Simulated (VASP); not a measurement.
# Ge2Sb2Te5: convergence with the precision settings and SCF threshold

Aim: find what the precision settings and SCF threshold change for Ge2Sb2Te5, and what they cost. The series runs use PBEsol. The precision settings tried: PREC = Low; PREC = Medium; PREC = Normal; PREC = Single; PREC = Accurate; LREAL = Auto; ADDGRID = .TRUE.; LASPH = .TRUE.. The SCF threshold tried: EDIFF = 0.01; EDIFF = 0.001; EDIFF = 1E-04; EDIFF = 1E-05; EDIFF = 1E-06; EDIFF = 1E-08. The start is a computed cell from the Materials Project.

Main program and level: VASP 6.6.1; PBEsol; plane waves and PAW (Ge_d, Sb, Te).

## Step 1: Starting point

Symmetry: P-3m1, No. 164, trigonal system. The conventional cell has a = 4.294 Å, b = 4.294 Å, c = 17.101 Å, α = 90.00°, β = 90.00°, γ = 120.00°. Ge has 6 Te at 3.00 to 3.04 Å nearest. Sb has 6 Te at 3.01 to 3.20 Å nearest. Nearest to Te lie 6 Ge at 3.04 Å. Nearest to Te lie 3 Ge at 3.00 Å and 3 Sb at 3.20 Å. Nearest to Te lie 3 Sb at 3.01 Å. Farther neighbours and most contacts between anions are not listed.

## Step 2: Precision settings: PREC = Low

PREC sets the FFT grids, and LREAL, ADDGRID and LASPH trade speed for accuracy. PBEsol restores the gradient expansion of exchange and is tuned for the cells of solids.

Input file INCAR:

```
SYSTEM = Ge2Sb2Te5
PREC = Low
ENCUT = 410
EDIFF = 1E-06
NELM = 100
ISMEAR = -1
SIGMA = 0.05
LREAL = .FALSE.
ALGO = Normal
GGA = PS
NBANDS = 43
LORBIT = 11
LWAVE = .FALSE.
LCHARG = .FALSE.
KPAR = 8
ISIF = 2
```

Input file POSCAR:

```
Ge2Sb2Te5
1.0
    4.2940644248      0.0000000000      0.0000000000
   -2.1470322124      3.7187688774      0.0000000000
    0.0000000000      0.0000000000     17.1013460000
Ge Sb Te
2 2 5
Direct
    0.3333333300      0.6666666700      0.8971050000
    0.6666666700      0.3333333300      0.1028950000
    0.0000000000      0.0000000000      0.6799320000
    0.0000000000      0.0000000000      0.3200680000
    0.0000000000      0.0000000000      0.0000000000
    0.6666666700      0.3333333300      0.7984580000
    0.3333333300      0.6666666700      0.2015420000
    0.3333333300      0.6666666700      0.5801080000
    0.6666666700      0.3333333300      0.4198920000
```

Input file KPOINTS:

```
Automatic mesh
0
Gamma
7 7 2
0 0 0
```

Potentials, in the order of the species: Ge_d, Sb and Te (PBE family, release 64).

Launch:

```bash
mpirun -np 8 vasp_std
```

The program printed:

```text
[banner, memory and clock lines left out]
running    8 mpi-ranks, on    1 nodes
 distrk:  each k-point on    1 cores,    8 groups
 distr:  one band on    1 cores,    1 groups

 POSCAR found type information on POSCAR GeSbTe
 POSCAR found :  3 types and       9 ions
|                                                                             |
|           W    W    AA    RRRRR   N    N  II  N    N   GGGG   !!!           |
|           W    W   A  A   R    R  NN   N  II  NN   N  G    G  !!!           |
|           W    W  A    A  R    R  N N  N  II  N N  N  G       !!!           |
|           W WW W  AAAAAA  RRRRR   N  N N  II  N  N N  G  GGG   !            |
|           WW  WW  A    A  R   R   N   NN  II  N   NN  G    G                |
|           W    W  A    A  R    R  N    N  II  N    N   GGGG   !!!           |
|                                                                             |
|     For optimal performance we recommend to set                             |
|       NCORE = 2 up to number-of-cores-per-socket                            |
|     NCORE specifies how many cores store one orbital (NPAR=cpu/NCORE).      |
|     This setting can greatly improve the performance of VASP for DFT.       |
|     The default, NCORE=1 might be grossly inefficient on modern             |
|     multi-core architectures or massively parallel machines. Do your        |
|     Unfortunately you need to use the default for GW and RPA                |
|     calculations (for HF NCORE is supported but not extensively tested      |
|     yet).                                                                   |
|                                                                             |

|                                                                             |
|               ----> ADVICE to this user running VASP <----                  |
|                                                                             |
|     You enforced a specific xc type in the INCAR file but a different       |
|     [... a line on the potential file left out ...]
|     I HOPE YOU KNOW WHAT YOU ARE DOING!                                     |
|                                                                             |

 LDA part: xc-table for (Slater+PW92), standard interpolation
 POSCAR, INCAR and KPOINTS ok, starting setup
 FFT: planning ... GRIDC
 FFT: planning ... GRID_SOFT
 FFT: planning ... GRID
 WAVECAR not read
 entering main loop
       N       E                     dE             d eps       ncg     rms          rms(c)
DAV:   1     0.533787785414E+03    0.53379E+03   -0.24170E+04  1674   0.182E+03
DAV:   2     0.498087309382E+02   -0.48398E+03   -0.46471E+03  1456   0.504E+02
DAV:   3    -0.323114702859E+02   -0.82120E+02   -0.79124E+02  1656   0.143E+02
DAV:   4    -0.375804889812E+02   -0.52690E+01   -0.52066E+01  1656   0.430E+01
DAV:   5    -0.377752298260E+02   -0.19474E+00   -0.19413E+00  1893   0.824E+00    0.109E+01
DAV:   6    -0.375431626426E+02    0.23207E+00   -0.90160E-01  1871   0.467E+00    0.686E+00
DAV:   7    -0.377321793157E+02   -0.18902E+00   -0.15922E+00  1741   0.553E+00    0.338E+00
DAV:   8    -0.375175736381E+02    0.21461E+00   -0.97946E-01  1705   0.417E+00    0.700E-01
DAV:   9    -0.375178758146E+02   -0.30218E-03   -0.10543E-01  1612   0.135E+00    0.629E-01
DAV:  10    -0.375183202450E+02   -0.44443E-03   -0.82359E-03  1849   0.337E-01    0.547E-01
DAV:  11    -0.375179841622E+02    0.33608E-03   -0.35663E-04  1800   0.103E-01    0.499E-01
DAV:  12    -0.375176327994E+02    0.35136E-03   -0.18401E-03  1750   0.140E-01    0.422E-01
DAV:  13    -0.375175462174E+02    0.86582E-04   -0.44382E-04  1618   0.706E-02    0.383E-01
DAV:  14    -0.375175452857E+02    0.93172E-06   -0.40113E-05  1471   0.222E-02    0.366E-01
DAV:  15    -0.375175440118E+02    0.12738E-05   -0.98756E-07   951   0.583E-03    0.365E-01
DAV:  16    -0.375175910775E+02   -0.47066E-04   -0.12146E-04  1746   0.420E-02    0.348E-01
DAV:  17    -0.375176406217E+02   -0.49544E-04   -0.88283E-04  1714   0.110E-01    0.575E-01
DAV:  18    -0.375174350988E+02    0.20552E-03   -0.20532E-04  1532   0.591E-02    0.391E-01
DAV:  19    -0.375174159158E+02    0.19183E-04   -0.51148E-05  1537   0.216E-02    0.330E-01
DAV:  20    -0.375174189861E+02   -0.30703E-05   -0.15293E-06  1031   0.596E-03    0.338E-01
DAV:  21    -0.375174126550E+02    0.63311E-05   -0.57076E-07   784   0.347E-03    0.328E-01
DAV:  22    -0.375173372501E+02    0.75405E-04   -0.10189E-04  1366   0.282E-02    0.111E-01
DAV:  23    -0.375173371115E+02    0.13857E-06   -0.15257E-05  1543   0.139E-02    0.853E-02
DAV:  24    -0.375173356778E+02    0.14337E-05   -0.26845E-06  1169   0.521E-03    0.776E-02
DAV:  25    -0.375173256179E+02    0.10060E-04   -0.14352E-05  1587   0.169E-02    0.622E-02
DAV:  26    -0.375173232965E+02    0.23213E-05   -0.89520E-06  1610   0.932E-03    0.437E-02
DAV:  27    -0.375173229285E+02    0.36806E-06   -0.92090E-07   751   0.388E-03
   1 F= -.37517323E+02 E0= -.37516652E+02  d E =-.134219E-02
```

Run time: 11 s. Hardware: 8 MPI ranks of Intel Xeon 6975P-C (Granite Rapids), shared host; peak memory 1.9 GiB; 85 s of CPU time.

Lines that name or quote the potential files are left out of all logs, and their timing lines are given in words.

OUTCAR, selected parts (step 2):

```text
ion  position               nearest neighbor table
   1  0.333  0.667  0.897-   6 3.00   6 3.00   6 3.00   5 3.04   5 3.04   5 3.04
   2  0.667  0.333  0.103-   7 3.00   7 3.00   7 3.00   5 3.04   5 3.04   5 3.04
   3  0.000  0.000  0.680-   8 3.01   8 3.01   8 3.01   6 3.20   6 3.20   6 3.20
   4  0.000  0.000  0.320-   9 3.01   9 3.01   9 3.01   7 3.20   7 3.20   7 3.20
   5  0.000  0.000  0.000-   1 3.04   2 3.04   2 3.04   1 3.04   2 3.04   1 3.04
   6  0.667  0.333  0.798-   1 3.00   1 3.00   1 3.00   3 3.20   3 3.20   3 3.20
   7  0.333  0.667  0.202-   2 3.00   2 3.00   2 3.00   4 3.20   4 3.20   4 3.20
   8  0.333  0.667  0.580-   3 3.01   3 3.01   3 3.01
   9  0.667  0.333  0.420-   4 3.01   4 3.01   4 3.01

  LATTYP: Found a hexagonal cell.
 ALAT       =     4.2940644248
 C/A-ratio  =     3.9825545936

 Subroutine GETGRP returns: Found 12 space group operations
 (whereof 12 operations were pure point group operations)

The static configuration has the point symmetry D_3d.

 Found     16 irreducible k-points:

   k-points           NKPTS =     16   k-points in BZ     NKDIM =     16   number of bands    NBANDS=     43

   dimension x,y,z NGX =    24 NGY =   24 NGZ =   90
   dimension x,y,z NGXF=    24 NGYF=   24 NGZF=   96

   ENCUT  =  410.0 eV  30.13 Ry    5.49 a.u.   7.09  7.09 28.23*2*pi/ulx,y,z

   NELECT =      68.0000    total number of electrons

 k-points in reciprocal lattice and weights: Automatic mesh
   0.00000000  0.00000000  0.00000000       0.010
   0.14285714  0.00000000  0.00000000       0.061
   0.28571429  0.00000000  0.00000000       0.061
   0.42857143 -0.00000000  0.00000000       0.061
   0.14285714  0.14285714  0.00000000       0.061
   0.28571429  0.14285714  0.00000000       0.122
   0.42857143  0.14285714  0.00000000       0.061
   0.28571429  0.28571429  0.00000000       0.061
   0.00000000  0.00000000  0.50000000       0.010
[...]
0.42857143  0.14285714  0.50000000       0.061
   0.28571429  0.28571429  0.50000000       0.061

 average (electrostatic) potential at core
       1 -73.2350       2 -73.2350       3 -87.2065       4 -87.2065       5 -88.1432
       6 -88.2485       7 -88.2485       8 -88.4892       9 -88.4892

 E-fermi :   6.1777

 k-point     1 :       0.0000    0.0000    0.0000
  band No.  band energies     occupation
    ...
     30       4.8260      2.00000
     31       4.8262      2.00000
     32       4.9036      2.00000
     33       5.2413      2.00000
     34       6.0810      1.74732
     35       6.3507      0.06096
     36       6.3508      0.06079
     37       6.3550      0.05606
     38       6.9964      0.00000
     39       6.9964      0.00000
    ...

 k-point     2 :       0.1429    0.0000    0.0000
  band No.  band energies     occupation
    ...
     30       4.7645      2.00000
     31       4.9306      2.00000
     32       5.0243      2.00000
     33       5.2930      2.00000
     34       5.8655      1.99612
     35       6.5780      0.00067
     36       6.6742      0.00010
     37       7.1060      0.00000
     38       7.1814      0.00000
     39       7.3414      0.00000
    ...

 k-point     3 :       0.2857    0.0000    0.0000
  band No.  band energies     occupation
    ...
     30       4.2499      2.00000
     31       4.4459      2.00000
     32       4.8378      2.00000
     33       5.1418      2.00000
     34       5.4419      2.00000
     35       6.8582      0.00000
     36       6.9238      0.00000
     37       7.2399      0.00000
     38       7.6085      0.00000
     39       7.6574      0.00000
    ...

  Total       -3.7525910     -3.7525910     -3.6560183     -0.0000000      0.0000000     -0.0000000
  in kB      -22.0162715    -22.0162715    -21.4496842     -0.0000000      0.0000000     -0.0000000
  external PRESSURE =     -21.8274091 kB  Pullay stress =       0.0000000 kB

  energy-cutoff  :      410.00
  volume of cell :      273.09
      direct lattice vectors                 reciprocal lattice vectors
     4.294064425  0.000000000  0.000000000     0.232879599  0.134453099  0.000000000
    -2.147032212  3.718768877  0.000000000     0.000000000  0.268906198  0.000000000
     0.000000000  0.000000000 17.101346000     0.000000000  0.000000000  0.058474929

 POSITION                                       TOTAL-FORCE (eV/Angst)
 -----------------------------------------------------------------------------------
     -0.00000      2.47918     15.34170         0.000000     -0.000000      0.063043
      2.14703      1.23959      1.75964        -0.000000      0.000000     -0.063043
      0.00000      0.00000     11.62775        -0.000000      0.000000      0.082445
      0.00000      0.00000      5.47359        -0.000000      0.000000     -0.082445
      0.00000      0.00000      0.00000        -0.000000      0.000000      0.000000
      2.14703      1.23959     13.65471         0.000000      0.000000      0.038318
     -0.00000      2.47918      3.44664        -0.000000     -0.000000     -0.038318
     -0.00000      2.47918      9.92063         0.000000     -0.000000      0.099851
      2.14703      1.23959      7.18072         0.000000      0.000000     -0.099851
 -----------------------------------------------------------------------------------
    total drift:                                0.000000      0.000000      0.000000

  FREE ENERGIE OF THE ION-ELECTRON SYSTEM (eV)
  ---------------------------------------------------
  free  energy   TOTEN  =       -37.5173229285 eV

  energy  without entropy=      -37.5159807392  energy(sigma->0) =      -37.51665183

 total charge
# of ion       s       p       d       tot
------------------------------------------
    1        1.329   0.740  10.009  12.078
    2        1.329   0.740  10.009  12.078
    3        1.293   0.963   0.047   2.303
    4        1.293   0.963   0.047   2.303
    5        1.384   1.920   0.030   3.334
    6        1.389   1.923   0.031   3.344
    7        1.389   1.923   0.031   3.344
    8        1.410   1.882   0.029   3.321
    9        1.410   1.882   0.029   3.321
--------------------------------------------------
tot         12.228  12.937  20.262  45.426

[... 3 further parts left out ...]
```

The gap is read on the k-mesh alone, so it is an upper bound where the band edges lie off the mesh. Spin-orbit coupling is off here; with elements this heavy it splits and shifts levels by tenths of an eV or more. The PAW data sets were made with PBE, which is usual practice but a small mismatch for other functionals.

Numbers from this step:

| Item | Value |
| --- | --- |
| SCF cycles | 27 |
| electrons | 68 |
| bands | 43 |
| irreducible k-points | 16 |
| symmetry operations | 12 |
| free energy (TOTEN) | -37.52 eV |
| energy at zero smearing | -37.52 eV |
| Fermi energy | 6.178 eV |
| pressure | -2.183 GPa |
| metallic | no |
| valence top at k | 0, 0, 0 |
| conduction bottom at k | 0, 0, 0 |
| least direct gap at k | 0, 0, 0 |
| gap on the k-mesh | 0.2697 eV |
| least direct gap on the k-mesh | 0.2697 eV |

The series starts at -4.1685 eV an atom and -2.18 GPa, after 27 cycles in 11 s.

## Step 3: Precision settings: PREC = Medium

INCAR, as its differences from that of step 2:

```diff
@@ -1,3 +1,3 @@
 SYSTEM = Ge2Sb2Te5
-PREC = Low
+PREC = Medium
 ENCUT = 410
```

POSCAR is that of step 2.

KPOINTS is that of step 2.

Launch:

```bash
mpirun -np 8 vasp_std
```

The program printed:

```text
[banner, memory and clock lines left out]
running    8 mpi-ranks, on    1 nodes
[...]
[... a notice as in an earlier step ...]

 [... a notice as in an earlier step ...]

 LDA part: xc-table for (Slater+PW92), standard interpolation
 POSCAR, INCAR and KPOINTS ok, starting setup
[...]
entering main loop
       N       E                     dE             d eps       ncg     rms          rms(c)
DAV:   1     0.533790623647E+03    0.53379E+03   -0.24170E+04  1674   0.182E+03
DAV:   2     0.498191683598E+02   -0.48397E+03   -0.46470E+03  1456   0.504E+02
DAV:   3    -0.323011208689E+02   -0.82120E+02   -0.79124E+02  1656   0.143E+02
DAV:   4    -0.375701865948E+02   -0.52691E+01   -0.52067E+01  1656   0.430E+01
[...]
DAV:  13    -0.375052174897E+02    0.88056E-04   -0.45774E-04  1629   0.721E-02    0.392E-01
DAV:  14    -0.375052166753E+02    0.81441E-06   -0.42127E-05  1463   0.228E-02    0.375E-01
DAV:  15    -0.375052159157E+02    0.75964E-06   -0.95562E-07   986   0.581E-03
   1 F= -.37505216E+02 E0= -.37504545E+02  d E =-.134102E-02
```

Wall time 7.4 s (8 MPI ranks); peak memory 1.9 GiB.

OUTCAR, selected parts (step 3):

```text
  Total       -4.0787894     -4.0787894     -4.0414015      0.0000000      0.0000000      0.0000000
  in kB      -23.9300621    -23.9300621    -23.7107093      0.0000000      0.0000000      0.0000000
  external PRESSURE =     -23.8569445 kB  Pullay stress =       0.0000000 kB

 POSITION                                       TOTAL-FORCE (eV/Angst)
 -----------------------------------------------------------------------------------
     -0.00000      2.47918     15.34170         0.000000     -0.000000      0.095940
      2.14703      1.23959      1.75964        -0.000000      0.000000     -0.095940
      0.00000      0.00000     11.62775         0.000000      0.000000      0.079929
      0.00000      0.00000      5.47359         0.000000      0.000000     -0.079929
      0.00000      0.00000      0.00000         0.000000      0.000000      0.000000
      2.14703      1.23959     13.65471        -0.000000      0.000000      0.038048
     -0.00000      2.47918      3.44664        -0.000000     -0.000000     -0.038048
     -0.00000      2.47918      9.92063        -0.000000      0.000000      0.101978
      2.14703      1.23959      7.18072         0.000000     -0.000000     -0.101978
 -----------------------------------------------------------------------------------
    total drift:                                0.000000     -0.000000      0.000000

  FREE ENERGIE OF THE ION-ELECTRON SYSTEM (eV)
  ---------------------------------------------------
  free  energy   TOTEN  =       -37.5052159157 eV

  energy  without entropy=      -37.5038748936  energy(sigma->0) =      -37.50454540

[... 2 parts as in an earlier step ...]

[... 1 further part left out ...]
[key lines of the parts left out:]
E-fermi :   6.1759
```

Against the first of the series the energy moves by +1.35 meV an atom and the pressure by -0.20 GPa, after 15 cycles in 7.4 s.

## Step 4: Precision settings: PREC = Normal

INCAR, as its differences from that of step 3:

```diff
@@ -1,3 +1,3 @@
 SYSTEM = Ge2Sb2Te5
-PREC = Medium
+PREC = Normal
 ENCUT = 410
```

POSCAR is that of step 3.

KPOINTS is that of step 3.

Launch:

```bash
mpirun -np 8 vasp_std
```

The program printed:

```text
[... set-up lines as in an earlier step ...]
 entering main loop
       N       E                     dE             d eps       ncg     rms          rms(c)
DAV:   1     0.533789327026E+03    0.53379E+03   -0.24170E+04  1674   0.182E+03
DAV:   2     0.498191926196E+02   -0.48397E+03   -0.46470E+03  1456   0.504E+02
DAV:   3    -0.323006359586E+02   -0.82120E+02   -0.79124E+02  1656   0.143E+02
DAV:   4    -0.375696444982E+02   -0.52690E+01   -0.52066E+01  1656   0.430E+01
[...]
DAV:  24    -0.375039937718E+02    0.15661E-04   -0.14357E-05  1389   0.115E-02    0.693E-02
DAV:  25    -0.375039878267E+02    0.59451E-05   -0.10625E-05  1544   0.123E-02    0.264E-02
DAV:  26    -0.375039875647E+02    0.26200E-06   -0.51642E-06  1516   0.815E-03
   1 F= -.37503988E+02 E0= -.37503316E+02  d E =-.134365E-02
```

It took 13 s on 8 MPI ranks; peak memory 2.5 GiB; 1.7 min of CPU time.

Parts of OUTCAR (step 4):

```text
  Total       -3.8520517     -3.8520517     -3.8665115      0.0000000      0.0000000      0.0000000
  in kB      -22.5998030    -22.5998030    -22.6846381      0.0000000      0.0000000      0.0000000
  external PRESSURE =     -22.6280814 kB  Pullay stress =       0.0000000 kB

 POSITION                                       TOTAL-FORCE (eV/Angst)
 -----------------------------------------------------------------------------------
     -0.00000      2.47918     15.34170         0.000000      0.000000      0.085323
      2.14703      1.23959      1.75964        -0.000000     -0.000000     -0.085323
      0.00000      0.00000     11.62775         0.000000      0.000000      0.082912
      0.00000      0.00000      5.47359         0.000000     -0.000000     -0.082912
      0.00000      0.00000      0.00000         0.000000      0.000000      0.000000
      2.14703      1.23959     13.65471         0.000000     -0.000000      0.038002
     -0.00000      2.47918      3.44664         0.000000      0.000000     -0.038002
     -0.00000      2.47918      9.92063         0.000000     -0.000000      0.100409
      2.14703      1.23959      7.18072        -0.000000      0.000000     -0.100409
 -----------------------------------------------------------------------------------
    total drift:                               -0.000000      0.000000      0.000000

  FREE ENERGIE OF THE ION-ELECTRON SYSTEM (eV)
  ---------------------------------------------------
  free  energy   TOTEN  =       -37.5039875647 eV

  energy  without entropy=      -37.5026439189  energy(sigma->0) =      -37.50331574

[... 2 parts as in an earlier step ...]

[... 1 further part left out ...]
[key lines of the parts left out:]
E-fermi :   6.1771
```

Against the first of the series the energy moves by +1.48 meV an atom and the pressure by -0.08 GPa, after 26 cycles in 13 s.

(Continued in part 2 of 3.)

[Lines on the potential files, build, host, timing and source positions are cut from VASP's logs without a mark.]

[Logs are printed without paths, hosts, clocks, repeated set-up lines and the standing remarks that a program may print on its own settings, such as how far it seeks lower states.]

[Hosts, paths, dates, database ids (printed as entryN), source tags and the programs' standing remarks are cut or masked in the printed files.]

[A measured line is paired with the nearest computed mode of its activity, which favours agreement.]

[In band tables of VASP the shares of atoms and orbitals are scaled to a sum of 1 inside the atoms' spheres.]
